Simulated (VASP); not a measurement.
# MoSe2 with PBE + D3(BJ): from relaxation to properties, part 7 of 9

How well does PBE + D3(BJ) reproduce what experiment finds for MoSe2? The cell is relaxed first, and properties follow on it. The start is a cell from a database of measured crystal structures.

VASP 6.6.1, plane waves and PAW; the level of theory is named at each step.

So far, gap on the k-mesh (eV): step 2 (relaxing cell and atoms (PBE + D3(BJ))) 0.822; step 6 (density of states (PBE + D3(BJ))) 0.752; step 8 (response to an electric field (PBE + D3(BJ))) 0.749; step 9 (independent-particle dielectric function (PBE + D3(BJ))) 0.752; step 10 (core levels (PBE + D3(BJ))) 0.822. The relaxed cell has a = 3.275, c = 12.697 Å (conventional setting).

The database entry behind the starting cell has ideal inner coordinates that were not refined, so it need not match the best structure at ambient conditions.

## 11. Bands along the symmetry lines (PBE + D3(BJ) + SOC)

This step: PBE with D3(BJ), spin-orbit coupling; plane waves and PAW (Mo_sv, Se) (VASP 6.6.1).

Levels along the symmetry lines show where the bands peak and cross; KPOINTS_OPT computes them in the converged potential. Spin-orbit coupling needs spinors and the noncollinear program, where each band holds one electron.

Input file INCAR:

```
SYSTEM = MoSe2
PREC = Accurate
ENCUT = 400
EDIFF = 1E-06
NELM = 100
ISMEAR = 0
SIGMA = 0.05
LREAL = .FALSE.
ALGO = Normal
GGA = PE
IVDW = 12
LNONCOLLINEAR = .TRUE.
MAGMOM = 0 0 0 0 0 0 0 0 0 0 0 0 0 0 0 0 0 0
NBANDS = 64
GGA_COMPAT = .FALSE.
LASPH = .TRUE.
LSORBIT = .TRUE.
LMAXMIX = 4
LORBIT = 11
LWAVE = .FALSE.
LCHARG = .FALSE.
KPAR = 4
```

Input file POSCAR:

```
MoSe2
1.0
    3.2752663999      0.0000000000      0.0000000000
   -1.6376332000      2.8364639065      0.0000000000
    0.0000000000      0.0000000000     12.6966344002
Mo Se
2 4
Direct
    0.3333333333      0.6666666667      0.2500000000
    0.6666666667      0.3333333333      0.7500000000
    0.3333333333      0.6666666667      0.6180149227
    0.6666666667      0.3333333333      0.1180149227
    0.3333333333      0.6666666667      0.8819850773
    0.6666666667      0.3333333333      0.3819850773
```

Input file KPOINTS:

```
Automatic mesh
0
Gamma
6 6 2
0 0 0
```

Input file KPOINTS_OPT:

```
Line mode
16
Line-mode
Reciprocal
  0.00000000   0.00000000   0.00000000 GAMMA
  0.50000000   0.00000000   0.00000000 M

  0.50000000   0.00000000   0.00000000 M
  0.33333333   0.33333333   0.00000000 K

  0.33333333   0.33333333   0.00000000 K
  0.00000000   0.00000000   0.00000000 GAMMA

  0.00000000   0.00000000   0.00000000 GAMMA
  0.00000000   0.00000000   0.50000000 A

  0.00000000   0.00000000   0.50000000 A
  0.50000000   0.00000000   0.50000000 L

  0.50000000   0.00000000   0.50000000 L
  0.33333333   0.33333333   0.50000000 H

  0.33333333   0.33333333   0.50000000 H
  0.00000000   0.00000000   0.50000000 A

  0.50000000   0.00000000   0.50000000 L
  0.50000000   0.00000000   0.00000000 M

  0.33333333   0.33333333   0.00000000 K
  0.33333333   0.33333333   0.50000000 H
```

PAW data sets: Mo_sv and Se (PBE family, release 64).

The run is started by

```
$ mpirun -np 4 vasp_ncl
```

What it wrote:

```text
[... set-up lines as in an earlier step ...]
 entering main loop
       N       E                     dE             d eps       ncg     rms          rms(c)
DAV:   1     0.400664683568E+03    0.40066E+03   -0.25045E+04  2072   0.124E+03
DAV:   2    -0.163863210293E+02   -0.41705E+03   -0.40366E+03  2232   0.346E+02
DAV:   3    -0.413229228083E+02   -0.24937E+02   -0.24558E+02  2192   0.739E+01
DAV:   4    -0.419818877678E+02   -0.65896E+00   -0.65458E+00  2280   0.110E+01
DAV:   5    -0.419974957668E+02   -0.15608E-01   -0.15580E-01  2264   0.153E+00    0.254E+01
DAV:   6    -0.407880683286E+02    0.12094E+01   -0.13127E+01  2008   0.198E+01    0.770E+00
DAV:   7    -0.404344812631E+02    0.35359E+00   -0.78545E+00  2016   0.140E+01    0.670E+00
DAV:   8    -0.400720312095E+02    0.36245E+00   -0.12378E+00  2168   0.607E+00    0.188E+00
DAV:   9    -0.400768498661E+02   -0.48187E-02   -0.15948E-01  2232   0.188E+00    0.934E-01
DAV:  10    -0.400720944059E+02    0.47555E-02   -0.17161E-02  2160   0.794E-01    0.303E-01
DAV:  11    -0.400722877510E+02   -0.19335E-03   -0.30764E-03  2424   0.302E-01    0.822E-02
DAV:  12    -0.400722790892E+02    0.86618E-05   -0.40075E-04  2208   0.114E-01    0.187E-02
DAV:  13    -0.400722822916E+02   -0.32025E-05   -0.34407E-05  2208   0.306E-02    0.128E-02
DAV:  14    -0.400722875307E+02   -0.52391E-05   -0.66674E-06  1840   0.120E-02    0.824E-03
DAV:  15    -0.400722882139E+02   -0.68322E-06   -0.15684E-06  1688   0.671E-03
   1 F= -.42958691E+02 E0= -.42958691E+02  d E =-.133267E-10  mag=    -0.0000    -0.0000     0.0000
 Start KPOINTS_OPT (optional k-point list driver)
k-point batch [1-14\144]
       N       E                     dE             ncg
DAV:   1    -0.598344587330E+03   -0.90915E+04     2096
DAV:   2    -0.668106353424E+04   -0.60827E+04     2264
DAV:   3    -0.705585547393E+04   -0.37479E+03     2144
DAV:   4    -0.706950611726E+04   -0.13651E+02     2352
DAV:   5    -0.706983790609E+04   -0.33179E+00     2280
DAV:   6    -0.706984403384E+04   -0.61277E-02     2416
DAV:   7    -0.706984417590E+04   -0.14206E-03     2144
DAV:   8    -0.706984418042E+04   -0.45204E-05     1936
DAV:   9    -0.706984418061E+04   -0.19128E-06     1416
[...]
k-point batch [141-144\144]
       N       E                     dE             ncg
DAV:   1     0.179123696249E+05   -0.77337E+04      640
DAV:   2     0.163786196975E+05   -0.15337E+04      608
DAV:   3     0.162894907211E+05   -0.89129E+02      632
DAV:   4     0.162871153589E+05   -0.23754E+01      648
DAV:   5     0.162870794466E+05   -0.35912E-01      592
DAV:   6     0.162870781878E+05   -0.12588E-02      640
DAV:   7     0.162870781267E+05   -0.61177E-04      576
DAV:   8     0.162870781252E+05   -0.14714E-05      528
DAV:   9     0.162870781251E+05   -0.50850E-07      352
```

Run time: 4.2 min. Hardware: 4 MPI ranks of Intel Xeon Platinum 8488C (Sapphire Rapids), shared host; peak memory 2.1 GiB.

From OUTCAR (step 11):

```text
   k-points           NKPTS =     14   k-points in BZ     NKDIM =     14   number of bands    NBANDS=     64

   NELECT =      52.0000    total number of electrons

 E-fermi :   7.0015

 k-point     1 :       0.0000    0.0000    0.0000
  band No.  band energies     occupation
    ...
     48       5.6009      1.00000
     49       6.1134      1.00000
     50       6.1134      1.00000
     51       6.7942      1.00000
     52       6.7942      1.00000
     53       9.1052      0.00000
     54       9.1052      0.00000
     55       9.1943      0.00000
     56       9.1944      0.00000
     57       9.2759      0.00000
    ...

 Edisp (eV)   -2.88640

  Total       0.04813     0.04813     0.03541    -0.00000     0.00000     0.00000
  in kB       0.65380     0.65380     0.48102    -0.00000     0.00000     0.00000
  external pressure =        0.60 kB  Pullay stress =        0.00 kB

 POSITION                                       TOTAL-FORCE (eV/Angst)
 -----------------------------------------------------------------------------------
     -0.00000      1.89098      3.17416         0.000000     -0.000000      0.000000
      1.63763      0.94549      9.52248        -0.000000      0.000000      0.000000
     -0.00000      1.89098      7.84671         0.000000      0.000000     -0.018919
      1.63763      0.94549      1.49839         0.000000      0.000000     -0.018919
     -0.00000      1.89098     11.19824         0.000000     -0.000000      0.018919
      1.63763      0.94549      4.84992         0.000000     -0.000000      0.018919
 -----------------------------------------------------------------------------------
    total drift:                               -0.000000     -0.000000      0.000000

  FREE ENERGIE OF THE ION-ELECTRON SYSTEM (eV)
  ---------------------------------------------------
  free  energy   TOTEN  =       -42.9586913763 eV

  energy  without entropy=      -42.9586913763  energy(sigma->0) =      -42.95869138

 Spin-Orbit-Coupling matrix elements
 Ion:    1  E_soc:     -0.1971923
 Ion:    2  E_soc:     -0.1971923
 Ion:    3  E_soc:     -0.0408985
 Ion:    4  E_soc:     -0.0408985
 Ion:    5  E_soc:     -0.0408985
 Ion:    6  E_soc:     -0.0408985

 magnetization (x)
# of ion       s       p       d       tot
------------------------------------------
    1       -0.000  -0.000   0.000   0.000
    2        0.000  -0.000   0.000   0.000
    3       -0.000   0.000   0.000   0.000
    4        0.000   0.000  -0.000  -0.000
    5        0.000   0.000  -0.000  -0.000
    6        0.000   0.000   0.000   0.000
--------------------------------------------------
tot         -0.000   0.000   0.000   0.000

 magnetization (y)
# of ion       s       p       d       tot
------------------------------------------
    1        0.000   0.000  -0.000  -0.000
    2       -0.000   0.000  -0.000  -0.000
    3        0.000   0.000   0.000   0.000
    4        0.000   0.000   0.000   0.000
    5        0.000   0.000   0.000   0.000
    6        0.000   0.000  -0.000   0.000
--------------------------------------------------
tot          0.000   0.000  -0.000   0.000

 magnetization (z)
# of ion       s       p       d       tot
------------------------------------------
    1        0.000   0.000   0.000   0.000
    2        0.000   0.000   0.000   0.000
    3        0.000   0.000   0.000   0.000
    4        0.000   0.000   0.000   0.000
    5        0.000   0.000   0.000   0.000
    6        0.000   0.000   0.000   0.000
--------------------------------------------------
tot          0.000   0.000   0.000   0.000

[... 7 parts as in an earlier step ...]

[... 9 further parts left out ...]
```

This step gave:

* SCF cycles: 15
* bands: 64
* irreducible k-points: 14
* free energy (TOTEN): -42.96 eV
* Fermi energy: 7.002 eV
* pressure: 0.05962 GPa
* least gap on mesh and path: 0.7117 eV
* least direct gap on mesh and path: 1.417 eV
* conduction bottom at k: 0.1778, 0.1778, 0
* least direct gap at k: 0.3333, 0.3333, 0

On-site spin-orbit energy by atom:

| atom | on-site spin-orbit energy (eV) |
| --- | --- |
| Mo1 | -0.197 |
| Mo2 | -0.197 |
| Se3 | -0.041 |
| Se4 | -0.041 |
| Se5 | -0.041 |
| Se6 | -0.041 |

The electronic bands at the labelled points (eV, zero at the valence-band top; v1 is the highest filled band, c1 the lowest empty one):

| point | v4 | v3 | v2 | v1 | c1 | c2 | c3 | c4 |
| --- | --- | --- | --- | --- | --- | --- | --- | --- |
| Γ | -0.68 | -0.68 | 0.00 | 0.00 | 2.31 | 2.31 | 2.40 | 2.40 |
| 0.47 of the way | -1.21 | -1.21 | -1.14 | -1.14 | 1.15 | 1.15 | 1.75 | 1.75 |
| M | -1.11 | -1.11 | -0.87 | -0.87 | 1.53 | 1.53 | 1.59 | 1.59 |
| 0.47 of the way | -0.85 | -0.85 | -0.56 | -0.56 | 1.42 | 1.42 | 1.59 | 1.59 |
| K | -0.59 | -0.59 | -0.28 | -0.28 | 1.14 | 1.14 | 1.15 | 1.15 |
| 0.53 of the way | -1.19 | -1.19 | -1.09 | -1.09 | 0.80 | 0.80 | 1.63 | 1.63 |
| Γ | -0.68 | -0.68 | 0.00 | 0.00 | 2.31 | 2.31 | 2.40 | 2.41 |
| 0.47 of the way | -0.44 | -0.44 | -0.03 | -0.03 | 2.31 | 2.31 | 2.37 | 2.37 |
| A | -0.16 | -0.16 | -0.16 | -0.16 | 2.33 | 2.33 | 2.33 | 2.33 |
| 0.47 of the way | -1.13 | -1.13 | -1.13 | -1.13 | 1.50 | 1.50 | 1.50 | 1.50 |
| L | -1.03 | -1.03 | -1.03 | -1.03 | 1.56 | 1.56 | 1.56 | 1.56 |
| 0.47 of the way | -0.77 | -0.77 | -0.63 | -0.63 | 1.50 | 1.50 | 1.53 | 1.53 |
| H | -0.54 | -0.54 | -0.37 | -0.37 | 1.15 | 1.15 | 1.17 | 1.17 |
| 0.47 of the way | -1.18 | -1.18 | -1.07 | -1.07 | 1.07 | 1.07 | 1.11 | 1.11 |
| A | -0.16 | -0.16 | -0.16 | -0.16 | 2.33 | 2.33 | 2.33 | 2.33 |
| jump to L | -1.03 | -1.03 | -1.03 | -1.03 | 1.56 | 1.56 | 1.56 | 1.56 |
| 0.47 of the way | -1.10 | -1.10 | -0.92 | -0.92 | 1.54 | 1.54 | 1.58 | 1.58 |
| M | -1.11 | -1.11 | -0.87 | -0.87 | 1.53 | 1.53 | 1.59 | 1.59 |
| jump to K | -0.59 | -0.59 | -0.28 | -0.28 | 1.14 | 1.14 | 1.15 | 1.15 |
| 0.53 of the way | -0.57 | -0.57 | -0.32 | -0.32 | 1.14 | 1.14 | 1.16 | 1.16 |
| H | -0.54 | -0.54 | -0.37 | -0.37 | 1.15 | 1.15 | 1.17 | 1.17 |

Of the projections kept (Mo, Se), the largest for each band there; the rest of the weight can lie on other orbitals:

| point | v4 | v3 | v2 | v1 | c1 | c2 | c3 | c4 |
| --- | --- | --- | --- | --- | --- | --- | --- | --- |
| Γ | Se 0.93 | Se 0.93 | Mo 0.72 | Mo 0.72 | Se 0.58 | Se 0.58 | Se 0.61 | Se 0.61 |
| M | Mo 0.60 | Mo 0.60 | Se 0.82 | Se 0.82 | Mo 0.96 | Mo 0.96 | Mo 0.94 | Mo 0.94 |
| K | Mo 0.87 | Mo 0.87 | Mo 0.83 | Mo 0.83 | Mo 0.92 | Mo 0.92 | Mo 0.91 | Mo 0.91 |
| Γ | Se 0.93 | Se 0.93 | Mo 0.72 | Mo 0.72 | Se 0.58 | Se 0.58 | Se 0.61 | Se 0.61 |
| A | Mo 0.62 | Mo 0.62 | Mo 0.62 | Mo 0.62 | Se 0.59 | Se 0.59 | Se 0.59 | Se 0.59 |
| L | Se 0.79 | Se 0.79 | Se 0.79 | Se 0.79 | Mo 0.96 | Mo 0.95 | Mo 0.95 | Mo 0.96 |

The gap moves by -0.01 eV against PBE with D3(BJ), which ran on another mesh.

On this path the gap is indirect, 0.71 eV, with the valence top at Γ and the conduction bottom between K and Γ. The least direct gap is 1.42 eV.

## 12. Starting orbitals for the hybrid

This step: PBE; plane waves and PAW (Mo_sv, Se) (VASP 6.6.1).

A hybrid converges badly from random orbitals, so a cheap semilocal run writes a WAVECAR on the same mesh first.

Input file INCAR:

```
SYSTEM = MoSe2
PREC = Accurate
ENCUT = 400
EDIFF = 1E-05
NELM = 100
ISMEAR = 0
SIGMA = 0.05
LREAL = .FALSE.
ALGO = Normal
GGA = PE
NBANDS = 32
LASPH = .TRUE.
LORBIT = 11
LWAVE = .TRUE.
LCHARG = .FALSE.
KPAR = 2
NCORE = 2
```

POSCAR is that of step 11.

Input file KPOINTS:

```
Automatic mesh
0
Gamma
5 5 1
0 0 0
```

The run is started by

```
$ mpirun -np 4 vasp_std
```

What it wrote:

```text
[banner, memory and clock lines left out]
running    4 mpi-ranks, on    1 nodes
 distrk:  each k-point on    2 cores,    2 groups
 distr:  one band on    2 cores,    1 groups

 POSCAR found type information on POSCAR MoSe
 POSCAR found :  2 types and       6 ions
 LDA part: xc-table for (Slater+PW92), standard interpolation
 POSCAR, INCAR and KPOINTS ok, starting setup
 FFT: planning ... GRIDC
 FFT: planning ... GRID_SOFT
 FFT: planning ... GRID
 WAVECAR not read
 entering main loop
       N       E                     dE             d eps       ncg     rms          rms(c)
DAV:   1     0.379299987933E+03    0.37930E+03   -0.25597E+04   368   0.124E+03
DAV:   2    -0.221630915597E+02   -0.40146E+03   -0.39169E+03   416   0.340E+02
DAV:   3    -0.413679266595E+02   -0.19205E+02   -0.19079E+02   416   0.656E+01
DAV:   4    -0.416736965870E+02   -0.30577E+00   -0.30534E+00   368   0.865E+00
DAV:   5    -0.416823232878E+02   -0.86267E-02   -0.86213E-02   448   0.112E+00    0.251E+01
DAV:   6    -0.404734054007E+02    0.12089E+01   -0.14373E+01   360   0.197E+01    0.762E+00
DAV:   7    -0.401221404193E+02    0.35126E+00   -0.94731E+00   368   0.139E+01    0.671E+00
DAV:   8    -0.397397291241E+02    0.38241E+00   -0.14951E+00   400   0.625E+00    0.173E+00
DAV:   9    -0.397458218498E+02   -0.60927E-02   -0.13870E-01   408   0.178E+00    0.103E+00
DAV:  10    -0.397403195471E+02    0.55023E-02   -0.28909E-02   408   0.977E-01    0.156E-01
DAV:  11    -0.397405810249E+02   -0.26148E-03   -0.10507E-03   400   0.176E-01    0.462E-02
DAV:  12    -0.397405856518E+02   -0.46269E-05   -0.18860E-04   400   0.810E-02    0.164E-02
DAV:  13    -0.397406018620E+02   -0.16210E-04   -0.31639E-05   360   0.290E-02    0.134E-02
DAV:  14    -0.397406020656E+02   -0.20366E-06   -0.69993E-06   248   0.158E-02
   1 F= -.39740602E+02 E0= -.39740602E+02  d E =-.187243E-22
 writing wavefunctions
```

Run time: 6 s. Hardware: 4 MPI ranks; peak memory 0.68 GiB; 22 s of CPU time.

From OUTCAR (step 12):

```text
   k-points           NKPTS =      5   k-points in BZ     NKDIM =      5   number of bands    NBANDS=     32

   NELECT =      52.0000    total number of electrons

 E-fermi :   7.1830

 k-point     1 :       0.0000    0.0000    0.0000
  band No.  band energies     occupation
    ...
     22       5.3012      2.00000
     23       5.3012      2.00000
     24       5.5707      2.00000
     25       6.1231      2.00000
     26       6.7828      2.00000
     27       9.2432      0.00000
     28       9.2432      0.00000
     29       9.3355      0.00000
     30       9.3355      0.00000
     31       9.3801      0.00000
    ...

  Total        2.9931747      2.9931747      3.3333466     -0.0000000     -0.0000000     -0.0000000
  in kB       40.6565137     40.6565137     45.2770949     -0.0000000     -0.0000000     -0.0000000
  external PRESSURE =      42.1967075 kB  Pullay stress =       0.0000000 kB

 POSITION                                       TOTAL-FORCE (eV/Angst)
 -----------------------------------------------------------------------------------
     -0.00000      1.89098      3.17416         0.000000     -0.000000      0.000000
      1.63763      0.94549      9.52248        -0.000000      0.000000      0.000000
     -0.00000      1.89098      7.84671        -0.000000     -0.000000      0.034035
      1.63763      0.94549      1.49839        -0.000000      0.000000      0.034035
     -0.00000      1.89098     11.19824         0.000000     -0.000000     -0.034035
      1.63763      0.94549      4.84992         0.000000     -0.000000     -0.034035
 -----------------------------------------------------------------------------------
    total drift:                               -0.000000      0.000000     -0.000000

  FREE ENERGIE OF THE ION-ELECTRON SYSTEM (eV)
  ---------------------------------------------------
  free  energy   TOTEN  =       -39.7406020656 eV

  energy  without entropy=      -39.7406020656  energy(sigma->0) =      -39.74060207

[... 7 parts as in an earlier step ...]

[... 8 further parts left out ...]
```

At this level the cell is under a pressure of 4.2 GPa, so at these settings it is away from equilibrium.

A gap read on the k-mesh alone can miss the band edges.

Numbers from this step:

```yaml
scf_cycles: 14
bands: 32
irreducible_k_points: 5
free_energy_toten: -39.74 eV
fermi_energy: 7.183 eV
pressure: 4.220 GPa
conduction_bottom_at_k: 0.2, 0.2, 0
least_direct_gap_at_k: 0.2, 0.2, 0
gap_on_the_k_mesh: 0.7442 eV
least_direct_gap_on_the_k_mesh: 1.753 eV
```

[end of part 7 of 9]

[Lines on the potential files, build, host, timing and source positions are cut from VASP's logs without a mark.]

[Logs are printed without paths, hosts, clocks, repeated set-up lines and the standing remarks that a program may print on its own settings, such as how far it seeks lower states.]

[Hosts, paths, dates, database ids (printed as entryN), source tags and the programs' standing remarks are cut or masked in the printed files.]

[A measured line is paired with the nearest computed mode of its activity, which favours agreement.]

[In band tables of VASP the shares of atoms and orbitals are scaled to a sum of 1 inside the atoms' spheres.]
